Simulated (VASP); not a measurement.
# SnSe₂, NMR shieldings and orbital susceptibility: which settings are enough?

SnSe₂, P-3m1 (no. 164), 3 atoms in the cell. PBE, GIPAW shieldings; PAW potentials Sn_d, Se (PBE set). VASP 6.6.1.

Wanted: isotropic shielding within 10 ppm; span within 20 ppm.

POSCAR:
```
SnSe2
1.0
    3.8110000000      0.0000000000      0.0000000000
   -1.9055000000      3.3004228138      0.0000000000
    0.0000000000      0.0000000000      6.1360000000
Sn Se
1 2
Direct
    0.0000000000      0.0000000000      0.0000000000
    0.6666666667      0.3333333333      0.7510000000
    0.3333333333      0.6666666667      0.2490000000
```

The series start from ENCUT (eV): 400; k mesh: 7 × 7 × 4; EDIFF (eV): 1e-8; PREC: Accurate; Projectors: LREAL = F, NLSPLINE = T; LNMR_SYM_RED: yes; ALGO: Normal. Each series keeps the choices made before it, and each single choice may use up half of a tolerance.

## ENCUT (eV)

| ENCUT (eV) | Isotropic shielding, largest deviation (ppm) | Span, largest deviation (ppm) | Time (s) |
|---|---|---|---|
| 250 | 35 | 1 | 308 |
| 300 | 29 | 1 | 552 |
| 400 | 3 | 0 | 1000 |
| 450 | 1 | 0 | 968 |
| 500 | 1 | 0 | 1022 |
| 600 (reference) | 0 | 0 | 1262 |

Chosen: 400, the loosest value from which every tighter one stays within half of the tolerance.

## k mesh

| k mesh | Isotropic shielding, largest deviation (ppm) | Span, largest deviation (ppm) | Time (s) |
|---|---|---|---|
| 2 × 2 × 1 | 27386 | 3389 | 47 |
| 3 × 3 × 2 | 4947 | 651 | 100 |
| 4 × 4 × 2 | 2283 | 168 | 177 |
| 5 × 5 × 3 | 1061 | 291 | 288 |
| 6 × 6 × 3 | 585 | 342 | 389 |
| 7 × 7 × 4 | 243 | 184 | 1000 |
| 8 × 8 × 5 (reference) | 0 | 0 | 1087 |
| 10 × 10 × 6 | ran out of time | ran out of time | 2460 |

Chosen: 8 × 8 × 5; the next looser run is off by more than half of the tolerance, so convergence isn't shown beyond this value.

A joint check of all choices isn't shown.

## The input

INCAR:
```
GGA = PE
PREC = Accurate
ENCUT = 400
EDIFF = 1E-8
LREAL = False
LASPH = True
ALGO = Normal
NELM = 120
LWAVE = False
LCHARG = False
LCHIMAG = True
LNMR_SYM_RED = True
NLSPLINE = True
ISMEAR = 0
SIGMA = 0.01
KPAR = 2
```

KPOINTS:
```
Automatic mesh
0
Gamma
  8 8 5
  0 0 0
```

Commands:
```
cat potpaw_PBE.64/Sn_d/POTCAR potpaw_PBE.64/Se/POTCAR > POTCAR
mpirun -np 2 vasp_std > vasp.out
```

Limits: The pGv and vGv forms of the susceptibility differ by more than 5 %, and the shieldings take over part of that uncertainty through the G = 0 term; the response is non-relativistic, which costs accuracy next to heavy atoms.

The chosen input took VASP 6.6.1 1087 s on 2 cores (AMD EPYC 7R43 (Zen 3)), a shared host.

## An input that fails: step DQ far too short for the threshold

It runs to its end, but against the unchanged starting input it is off by 46081 ppm in the isotropic shielding, 80549 ppm in the span.

Changes against the starting input:
```
- EDIFF = 1e-08
+ EDIFF = 1e-05
+ DQ = 1e-06
```
